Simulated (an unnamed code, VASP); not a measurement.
**Cross-check of CdCl2 between VASP and the unnamed code**

Aim: how closely do two programs agree when they are given the same cell, functional and k mesh? The cell is taken from a series of runs on this material, whose earlier steps may have relaxed or scaled it; both programs get it as it stands.

Calculated with the unnamed code; plane waves, with VASP 6.6.1 beside it; single point at PBEsol.

### Step 1. The starting structure

The cell holds 6 atoms: 4 Cl and 2 Cd. Its edges and angles: a = 3.850 Å, b = 3.850 Å, c = 23.730 Å, α = 90.0°, β = 90.0°, γ = 120.0°. It derives from CdCl2. As first built, before any earlier steps moved the atoms: kind sheets cut from a layered crystal; sheets 2. Vacuum lies along c.

Coordinates:

```xyz
6
Lattice="3.8500 0.0000 0.0000 -1.9250 3.3342 0.0000 0.0000 0.0000 23.7300" Properties=species:S:1:pos:R:3
Cl    0.0000    0.0000   16.1956
Cl    1.9250    1.1114   13.3669
Cl    0.0000    2.2228   10.3631
Cl    0.0000    0.0000    7.5344
Cd    0.0000    2.2228   14.7781
Cd    1.9250    1.1114    8.9519
```

### Step 2. VASP: single point, PBEsol

A single point gives forces, pressure and levels at one fixed geometry, so differences don't come from the geometry; what else differs is listed under the comparison.

Lines of VASP's logs that name or quote its potential files are left out.

Input file INCAR:

```
SYSTEM = CdCl2
PREC = Accurate
ENCUT = 580
EDIFF = 1E-06
NELM = 100
ISMEAR = 0
SIGMA = 0.05
LREAL = .FALSE.
ALGO = Normal
GGA = PS
NBANDS = 42
LORBIT = 11
LWAVE = .FALSE.
LCHARG = .FALSE.
KPAR = 2
ISIF = 0
LDIPOL = .TRUE.
IDIPOL = 3
DIPOL = 0.5 0.5 0.5
LVHAR = .TRUE.
```

Input file POSCAR:

```
CdCl2
1.0
    3.8500000000      0.0000000000      0.0000000000
   -1.9250000000      3.3341978050      0.0000000000
    0.0000000000      0.0000000000     23.7300000000
Cl Cd
4 2
Direct
    0.0000000000      0.0000000000      0.6824942944
    0.6666666670      0.3333333330      0.5632902310
    0.3333333330      0.6666666670      0.4367097690
    0.0000000000      0.0000000000      0.3175057056
    0.3333333330      0.6666666670      0.6227605467
    0.6666666670      0.3333333330      0.3772394533
```

Input file KPOINTS:

```
Automatic mesh
0
Gamma
9 9 1
0 0 0
```

The projector-augmented-wave data sets are Cl_GW and Cd_sv_GW (PBE family, release 64).

The run is started by

```
$ mpirun -np 2 vasp_std
```

Numbers of over 12 decimals in the logs are rounded to 6 here.

The program printed:

```text
[banner, memory and clock lines left out]
running    2 mpi-ranks, on    1 nodes
 distrk:  each k-point on    1 cores,    2 groups
 distr:  one band on    1 cores,    1 groups

 POSCAR found type information on POSCAR ClCd
 POSCAR found :  2 types and       6 ions
|                                                                             |
|               ----> ADVICE to this user running VASP <----                  |
|                                                                             |
|     You enforced a specific xc type in the INCAR file but a different       |
|     [... a line on the potential file left out ...]
|     I HOPE YOU KNOW WHAT YOU ARE DOING!                                     |
|                                                                             |

 LDA part: xc-table for (Slater+PW92), standard interpolation
 POSCAR, INCAR and KPOINTS ok, starting setup
 FFT: planning ... GRIDC
 FFT: planning ... GRID_SOFT
 FFT: planning ... GRID
 WAVECAR not read
 entering main loop
       N       E                     dE             d eps       ncg     rms          rms(c)
DAV:   1     0.115840537657E+04    0.11584E+04   -0.37058E+04  1208   0.162E+03
DAV:   2     0.215792158357E+03   -0.94261E+03   -0.85054E+03  1024   0.698E+02
DAV:   3     0.153364375032E+01   -0.21426E+03   -0.21133E+03  1528   0.275E+02
DAV:   4    -0.175268582401E+02   -0.19061E+02   -0.18939E+02  1592   0.125E+02
DAV:   5    -0.180743054285E+02   -0.54745E+00   -0.54649E+00  1416   0.224E+01    0.218E+01
DAV:   6    -0.170662278977E+02    0.10081E+01   -0.24019E+00  1772   0.281E+01    0.165E+01
DAV:   7    -0.171395329824E+02   -0.73305E-01   -0.19862E+00  1552   0.124E+01    0.208E+00
DAV:   8    -0.169841353877E+02    0.15540E+00   -0.53869E-01  1596   0.657E+00    0.651E-01
DAV:   9    -0.169865115097E+02   -0.23761E-02   -0.61046E-02  1400   0.191E+00    0.383E-01
DAV:  10    -0.169866605327E+02   -0.14902E-03   -0.34990E-03  1610   0.886E-01    0.169E-01
DAV:  11    -0.169869740868E+02   -0.31355E-03   -0.39053E-04  1536   0.244E-01    0.511E-02
DAV:  12    -0.169870500358E+02   -0.75949E-04   -0.46341E-05  1396   0.498E-02    0.183E-02
DAV:  13    -0.169872850706E+02   -0.23503E-03   -0.77661E-05  1318   0.646E-02    0.859E-03
DAV:  14    -0.169873054154E+02   -0.20345E-04   -0.56533E-06  1126   0.202E-02    0.737E-03
DAV:  15    -0.169873418384E+02   -0.36423E-04   -0.13650E-05  1140   0.198E-02    0.588E-03
DAV:  16    -0.169873520642E+02   -0.10226E-04   -0.33922E-06  1004   0.104E-02    0.164E-03
DAV:  17    -0.169873532448E+02   -0.11806E-05   -0.57458E-07   846   0.638E-03    0.140E-03
DAV:  18    -0.169873526304E+02    0.61440E-06   -0.55555E-07   880   0.621E-03
   1 F= -.16987353E+02 E0= -.16987353E+02  d E =-.263197E-46
```

OUTCAR, selected parts (step 2):

```text
ion  position               nearest neighbor table
   1  0.000  0.000  0.682-
   2  0.667  0.333  0.563-
   3  0.333  0.667  0.437-
   4  0.000  0.000  0.318-
   5  0.333  0.667  0.623-
   6  0.667  0.333  0.377-

  LATTYP: Found a hexagonal cell.
 ALAT       =     3.8500000000
 C/A-ratio  =     6.1636363636

 Subroutine GETGRP returns: Found 12 space group operations
 (whereof 12 operations were pure point group operations)

The static configuration has the point symmetry D_3d.

 Found     12 irreducible k-points:

   k-points           NKPTS =     12   k-points in BZ     NKDIM =     12   number of bands    NBANDS=     42

   dimension x,y,z NGX =    30 NGY =   30 NGZ =  192
   dimension x,y,z NGXF=    60 NGYF=   60 NGZF=  384

   ENCUT  =  580.0 eV  42.63 Ry    6.53 a.u.   7.56  7.56 46.60*2*pi/ulx,y,z

   NELECT =      68.0000    total number of electrons

 k-points in reciprocal lattice and weights: Automatic mesh
   0.00000000  0.00000000  0.00000000       0.012
   0.11111111 -0.00000000  0.00000000       0.074
   0.22222222  0.00000000  0.00000000       0.074
   0.33333333  0.00000000  0.00000000       0.074
   0.44444444  0.00000000  0.00000000       0.074
   0.11111111  0.11111111  0.00000000       0.074
   0.22222222  0.11111111  0.00000000       0.148
   0.33333333  0.11111111  0.00000000       0.148
   0.44444444  0.11111111  0.00000000       0.074
   0.22222222  0.22222222  0.00000000       0.074
   0.33333333  0.22222222  0.00000000       0.148
   0.33333333  0.33333333  0.00000000       0.025

 dipolmoment           0.000000      0.000000      0.000000 electrons x Angstroem

 average (electrostatic) potential at core
       1 -87.8581       2 -87.8879       3 -87.8879       4 -87.8581       5 -96.0207
       6 -96.0207

 E-fermi :  -3.3716

 k-point     1 :       0.0000    0.0000    0.0000
  band No.  band energies     occupation
    ...
     30      -4.2390      2.00000
     31      -3.9227      2.00000
     32      -3.9227      2.00000
     33      -3.8721      2.00000
     34      -3.8721      2.00000
     35      -0.1390      0.00000
     36       0.3981      0.00000
     37       2.2167      0.00000
     38       2.2410      0.00000
     39       3.8131      0.00000
    ...

 k-point     2 :       0.1111   -0.0000    0.0000
  band No.  band energies     occupation
    ...
     30      -4.2644      2.00000
     31      -4.1500      2.00000
     32      -4.0750      2.00000
     33      -3.9413      2.00000
     34      -3.8796      2.00000
     35       0.2353      0.00000
     36       0.6522      0.00000
     37       2.6177      0.00000
     38       2.6584      0.00000
     39       3.9173      0.00000
    ...

 k-point     3 :       0.2222    0.0000    0.0000
  band No.  band energies     occupation
    ...
     30      -4.5932      2.00000
     31      -4.4810      2.00000
     32      -4.0316      2.00000
     33      -3.9713      2.00000
     34      -3.8871      2.00000
     35       0.9050      0.00000
     36       1.0539      0.00000
     37       3.0680      0.00000
     38       3.3613      0.00000
     39       4.1383      0.00000
    ...

  energy-cutoff  :      580.00
  volume of cell :      304.61
      direct lattice vectors                 reciprocal lattice vectors
     3.850000000  0.000000000  0.000000000     0.259740260  0.149961109  0.000000000
    -1.925000000  3.334197805  0.000000000     0.000000000  0.299922218  0.000000000
     0.000000000  0.000000000 23.730000000     0.000000000  0.000000000  0.042140750

 POSITION                                       TOTAL-FORCE (eV/Angst)
 -----------------------------------------------------------------------------------
      0.00000      0.00000     16.19559        -0.000000      0.000000     -0.023740
      1.92500      1.11140     13.36688         0.000000      0.000000      0.045880
     -0.00000      2.22280     10.36312        -0.000000     -0.000000     -0.045880
      0.00000      0.00000      7.53441        -0.000000      0.000000      0.023740
     -0.00000      2.22280     14.77811        -0.000000      0.000000      0.022068
      1.92500      1.11140      8.95189         0.000000     -0.000000     -0.022068
 -----------------------------------------------------------------------------------
    total drift:                                0.000000      0.000000      0.000000

  FREE ENERGIE OF THE ION-ELECTRON SYSTEM (eV)
  ---------------------------------------------------
  free  energy   TOTEN  =       -16.9873526304 eV

  energy  without entropy=      -16.9873526304  energy(sigma->0) =      -16.98735263

 vacuum level on the upper side and lower side of the slab         4.072         4.072

 total charge
# of ion       s       p       d       f       tot
--------------------------------------------------
    1        1.587   3.448   0.015   0.000   5.051
    2        1.588   3.448   0.016   0.000   5.052
    3        1.588   3.448   0.016   0.000   5.052
    4        1.587   3.448   0.015   0.000   5.051
    5        2.209   6.155   9.233   0.009  17.606
    6        2.209   6.155   9.233   0.009  17.606
--------------------------------------------------
tot         10.769  26.103  18.529   0.018  55.419

[... 3 further parts left out ...]
```

### Step 3. The unnamed code: single point, PBEsol

The unnamed code runs on its default PAW (the set named soft_2) files.

The same cell, functional, mesh and smearing now go to the unnamed code, which takes its cutoff from its data sets.

Input file input.yaml:

```yaml
crystal:
  lattice:
    - [3.85, 0.0, 0.0]
    - [-1.925, 3.334197805, 0.0]
    - [0.0, 0.0, 23.73]
  atoms:
    - { symbol: Cl, position: [0.0, 0.0, 0.6824942944] }
    - { symbol: Cl, position: [0.666666667, 0.333333333, 0.563290231] }
    - { symbol: Cl, position: [0.333333333, 0.666666667, 0.436709769] }
    - { symbol: Cl, position: [0.0, 0.0, 0.3175057056] }
    - { symbol: Cd, position: [0.333333333, 0.666666667, 0.6227605467] }
    - { symbol: Cd, position: [0.666666667, 0.333333333, 0.3772394533] }
hamiltonian:
  xc: pbesol
  pseudopotentials: { kind: paw }
kpoints:
  mp_grid: { grid: [9, 9, 1] }
  band_path:
    path:
      - [0.0, 0.0, 0.0]
      - [0.03846, 0.0, 0.0]
      - [0.07692, 0.0, 0.0]
      - [0.15385, 0.0, 0.0]
      - [0.19231, 0.0, 0.0]
      - [0.26923, 0.0, 0.0]
      - [0.30769, 0.0, 0.0]
      - [0.34615, 0.0, 0.0]
      - [0.42308, 0.0, 0.0]
      - [0.46154, 0.0, 0.0]
      - [0.5, 0.0, 0.0]
      - [0.48718, 0.02564, 0.0]
      - [0.47436, 0.05128, 0.0]
      - [0.44872, 0.10256, 0.0]
      - [0.4359, 0.12821, 0.0]
      - [0.41026, 0.17949, 0.0]
      - [0.39744, 0.20513, 0.0]
      - [0.37179, 0.25641, 0.0]
      - [0.35897, 0.28205, 0.0]
      - [0.34615, 0.30769, 0.0]
      - [0.33333, 0.33333, 0.0]
      - [0.30769, 0.30769, 0.0]
      - [0.25641, 0.25641, 0.0]
      - [0.23077, 0.23077, 0.0]
      - [0.20513, 0.20513, 0.0]
      - [0.15385, 0.15385, 0.0]
      - [0.12821, 0.12821, 0.0]
      - [0.07692, 0.07692, 0.0]
      - [0.05128, 0.05128, 0.0]
      - [0.0, 0.0, 0.0]
    npoints: 1
scf:
  occupations: { method: gaussian, width: 0.05 }
  n_extra_bands: 9
efield:
  axis: 3
  dipole_correction: true
  ramp_width: 0.04
output:
  forces: true
  eigenvalues: true
```

The run is started by

```
$ dft run input.yaml --threads 4 --pin off --max-ram 9216MiB --backend cpu --events-out ev --progress --plain --runs-dir out
```

The program printed:

```text
scf.n_extra_bands = 9 over 34 filled bands (N_el = 68.0): the run solves 43 bands
Engine: dft, x86_64-unknown-linux-gnu
Pseudopotentials: kind: paw
Pseudopotential: Cl, paw, valence charge 7, recommended cutoff 420 eV (normal), Cl.paw
Pseudopotential: Cd, paw, valence charge 20, recommended cutoff 420 eV (normal), Cd.paw
Functional definition: PBEsol
  exchange = pbesol_x
  correlation = pbesol_c
Crystal: 6 atoms, lattice volume = 304.614 Å³
Basis set: ecut = 420 eV, 5971 PW (Γ), exchange–correlation on 54×54×320 points (8 copies of the dense FFT grid, shifted against one another)
Bands: 43, of which v1, the nominal top of the filled ones, is band 34 counted from 1 (33 counted from 0)
Symmetry: 6 space group operations
k-points: 12 of 81 (time reversal used)
Non-local potential: Cl, projectors of the file, l = 0: 2, l = 1: 2, l = 2: 2
Non-local potential: Cd, projectors of the file, l = 0: 3, l = 1: 2, l = 2: 2, l = 3: 1
PAW form: soft (Blöchl's): semilocal exchange-correlation on the pseudo side does not see the compensation charge
PAW frozen core: Cl, regenerated for the run's functional, and the local potential with it (the file was generated under x = pbe(κ = 0.804, μ = 0.219515), c = pbe(β = 0.066725))
PAW frozen core: Cd, regenerated for the run's functional, and the local potential with it (the file was generated under x = pbe(κ = 0.804, μ = 0.219515), c = pbe(β = 0.066725))
PAW one-centre angular grid: Cl, 110 points (default); XC on 64 Gauss nodes
PAW one-centre angular grid: Cd, 590 points (default); XC on 64 Gauss nodes
Initial density: superposition of atomic densities (neutral atoms: chi_scale 0, normalization atom), corrected by the library's trained network
Initial wavefunctions: pseudopotential atomic-orbital guess
Functional: x = pbesol(κ = 0.804, μ = 0.123457), c = pbesol(β = 0.046)
SCF iter   1: F=—  HF=-20617.881406 eV  |F-HF|=—  |Δ(HF+E_count)|=         —  Δρ=3.62e-3  dr2=5.30e-2  ethr=1.77e-3  p=0.000 e·Å  D=5.72e-14 V/Å  ΔV_dip=-0.00 eV  dr2_dipole=4.28e-11  V_vac-E_F(+/−)=6.14/6.14 eV  ⟨swp⟩=12.0  Hψ=2823  notcnv=0  defer=9
efield: sawtooth ramp at fractional position 0.9800 (placed from the atoms, in the widest stretch of the axis that holds none; the zero of the levels goes with the place), width 0.0400; the density the first Hamiltonian is built on has a dipole p = 0.000 e·Å; the dipole correction subtracts the counter field D = 5.72e-14 V/Å, which shifts the + side's vacuum level by -0.00 eV against the − side's; the planar-averaged density in the ramp window peaks in size at 7.6e-6 e/Å³
preconditioner: auto → Resta (q_TF=auto, 2.125 Å⁻¹)  ε∞=2.5  [insulator: Δε(μ)=3.677 eV  Ē_g=12.702 eV  σ=0.050 eV  W_gap=1.00  n_scr=58 (ndim 8)  ℏωp=15.3 eV  f_vac=0.531  D(μ)=0.00/eV (n_scr^D=0)  ε∞_Penn≈2.5  vacuum switching on, ρ_ref=1.2e-2 e/Å³]
SCF iter   2: F=—  HF=-20617.865613 eV  |F-HF|=—  |Δ(HF+E_count)|=   1.58e-2  Δρ=1.12e-3  dr2=4.07e-3  ethr=7.80e-5  p=0.000 e·Å  D=8.98e-7 V/Å  ΔV_dip=-0.00 eV  dr2_dipole=1.56e-10  V_vac-E_F(+/−)=6.12/6.12 eV  ⟨swp⟩=2.7  Hψ=940  notcnv=0  defer=56
SCF iter   3: F=—  HF=-20617.864911 eV  |F-HF|=—  |Δ(HF+E_count)|=   7.01e-4  Δρ=3.41e-4  dr2=2.49e-4  ethr=5.99e-6  p=-0.000 e·Å  D=-3.34e-6 V/Å  ΔV_dip=0.00 eV  dr2_dipole=2.81e-10  V_vac-E_F(+/−)=6.10/6.10 eV  ⟨swp⟩=2.4  Hψ=696  notcnv=0  defer=56
SCF iter   4: F=—  HF=-20617.864974 eV  |F-HF|=—  |Δ(HF+E_count)|=   6.22e-5  Δρ=6.58e-5  dr2=3.01e-5  ethr=3.66e-7  p=0.000 e·Å  D=6.59e-6 V/Å  ΔV_dip=-0.00 eV  dr2_dipole=1.28e-9  V_vac-E_F(+/−)=6.08/6.08 eV  ⟨swp⟩=2.5  Hψ=678  notcnv=0  defer=56
SCF iter   5: F=—  HF=-20617.865037 eV  |F-HF|=—  |Δ(HF+E_count)|=   6.31e-5  Δρ=2.23e-5  dr2=2.73e-6  ethr=4.43e-8  p=-0.000 e·Å  D=-2.36e-6 V/Å  ΔV_dip=0.00 eV  dr2_dipole=1.12e-10  V_vac-E_F(+/−)=6.08/6.08 eV  ⟨swp⟩=2.2  Hψ=675  notcnv=0  defer=56
SCF iter   6: F=—  HF=-20617.865038 eV  |F-HF|=—  |Δ(HF+E_count)|=   1.41e-6  Δρ=7.69e-6  dr2=1.87e-7  ethr=4.01e-9  p=0.000 e·Å  D=3.18e-7 V/Å  ΔV_dip=-0.00 eV  dr2_dipole=1.59e-12  V_vac-E_F(+/−)=6.08/6.08 eV  ⟨swp⟩=2.0  Hψ=636  notcnv=0  defer=56
SCF iter   7: F=-20617.865038 eV  HF=-20617.865038 eV  |F-HF|=2.69e-10  |Δ(HF+E_count)|=   2.14e-7  Δρ=2.50e-6  dr2=1.58e-8  ethr=1.47e-10  p=0.000 e·Å  D=5.12e-8 V/Å  ΔV_dip=-0.00 eV  dr2_dipole=2.22e-14  V_vac-E_F(+/−)=6.08/6.08 eV  ⟨swp⟩=17.4  Hψ=2620  notcnv=0
SCF 1 converged in 7 iterations: F = -20617.865038 eV  dr2 = 1.58e-8
  greatest PAW one-centre occupation: 1.000 electrons in one spin orbital (limit 2), on the Cd atom at site 5 (counted from 0), in its partial waves of l = 0
NSCF: frozen V_eff on 30 k-points
efield: sawtooth ramp at fractional position 0.9800 (kept from the solve that this one continues, or follows in the run), width 0.0400; the density the first Hamiltonian is built on has a dipole p = 0.000 e·Å; the dipole correction subtracts the counter field D = 5.12e-8 V/Å, which shifts the + side's vacuum level by -0.00 eV against the − side's; the planar-averaged density in the ramp window peaks in size at 6.9e-8 e/Å³
SCF converged after 7 iterations
Free energy (F): -20617.865038 eV
Harris-Foulkes:  -20617.865038 eV  (|F-HF|=2.69e-10)
Internal energy: -20617.865038 eV  (E = F + TS)
E sigma→0 (E₀):  -20617.865038 eV
Fermi energy:    -0.358988 eV
Dipole field:    D = -0.000000 V/Å  (p = -0.000000 e·Å, saw-weighted, corrected)
Work function:   Φ+ = 6.0804 eV   Φ− = 6.0803 eV
Levels:          The Fermi level and band energies are counted from a zero that moves with the ramp; work functions are not
--- Per-component energies (eV) ---
  E_band       = -1542.498191
  E_kinetic    = 1650.834917
  E_local      = -48757.516122  (includes V_loc(G=0)·N_el)
  E_nonlocal   = 193.109099
  E_hartree    = 23684.296103
  E_xc         = -771.744287
  E_vxc        = -923.468446  (∫ρ·V_xc dr)
  E_paw        = -10598.387173  (= ΣΔE_a)
  E_vpaw       = -1074.031712  (= ΣTr[D̂ρ^β])
  E_aug_tail   = 0.000399  (compensation charges beyond the density's cutoff)
  E_efield     = 0.000000  (sawtooth field / dipole correction)
  E_vefield    = 0.000000  (∫n·V_field dr)
  E_ewald      = 13980.544377
  E_core_change = 0.997648  (= ΣΔE_core)
  E_smearing   = -0.000000  (= −TS)
  E_closure    = -0.000000  (closes the sum)
  Σ components = -20617.865038   (vs F -20617.865038, Δ=0.00e0)
--- Forces (eV/Å), atoms counted from 1 ---
  atom   1  Cl    -0.00000000     0.00000000    -0.03241269
  atom   2  Cl     0.00000000    -0.00000000     0.05374108
  atom   3  Cl    -0.00000000     0.00000000    -0.05374148
  atom   4  Cl     0.00000000    -0.00000000     0.03241350
  atom   5  Cd    -0.00000000     0.00000000     0.02267137
  atom   6  Cd     0.00000000    -0.00000000    -0.02267218
  max |Σ_I F_I| component: 3.99e-7 eV/Å
--- Band table (eV; the first three rows and the last of 12) ---
  k-point 0: bands = [... 30 lower, -2.2772, -2.2772, -2.2267, -2.2267, 1.5082, 2.0454, 3.8625, 3.8861, ... 5 higher]
  k-point 1: bands = [... 30 lower, -2.5044, -2.4297, -2.2957, -2.2341, 1.8826, 2.2997, 4.2634, 4.3035, ... 5 higher]
  k-point 2: bands = [... 30 lower, -2.8360, -2.3868, -2.3257, -2.2415, 2.5529, 2.7021, 4.7138, 5.0069, ... 5 higher]
  k-point 11: bands = [... 30 lower, -2.5843, -2.5104, -2.5104, -2.4312, 3.1802, 3.1802, 6.0990, 6.2738, ... 5 higher]
```

It took 5.3 s on 4 threads of Intel Xeon Platinum 8488C (Sapphire Rapids), shared host; peak memory 0.78 GiB.

### Step 4. Differences

Known differences besides the PAW data sets themselves: the cutoff is 420 eV in the unnamed code and 580 eV in VASP; the unnamed code makes its cores anew for this functional, VASP keeps those of its PBE data sets; VASP leaves aspherical gradient terms in its spheres out (LASPH is not set), the unnamed code keeps them. Total energies have different zeros and are not compared.

Both answers:

```tsv
quantity	unnamed code	VASP	difference
gap on the k mesh (eV)	3.735	3.733	+0.002
```

At this near-relaxed geometry the largest component of a force difference is 9 meV/Å.

### Step 5. Looking for the cause

How far does this hang on the set-up? Further runs change one program's set-up at a time, as the table lists.

```tsv
run	difference in gap on the k mesh (eV)
as above	0.0018
VASP with the data sets Cl_h and Cd and a cutoff of 660 eV	8.6e-4
```

### Step 6. Results

| Item | Value |
| --- | --- |
| difference in gap on the k mesh (single point, PBEsol) | 0.0018 eV |

The difference in gap on the k mesh is 0.0018 eV (single point, PBEsol), within the 0.08 eV picked in this series as the mark of a large difference. For single point, PBEsol: with VASP with the data sets Cl_h and Cd and a cutoff of 660 eV the difference in gap on the k mesh shrinks in size, from 0.0018 to 8.6e-4 eV. How closely two codes agree says nothing of how well the functional describes the real material.

[Lines on the potential files, build, host, timing and source positions are cut from VASP's logs without a mark.]

[Logs are printed without paths, hosts, clocks, repeated set-up lines and the standing remarks that a program may print on its own settings, such as how far it seeks lower states.]

[Hosts, paths, dates, database ids (printed as entryN), source tags and the programs' standing remarks are cut or masked in the printed files.]
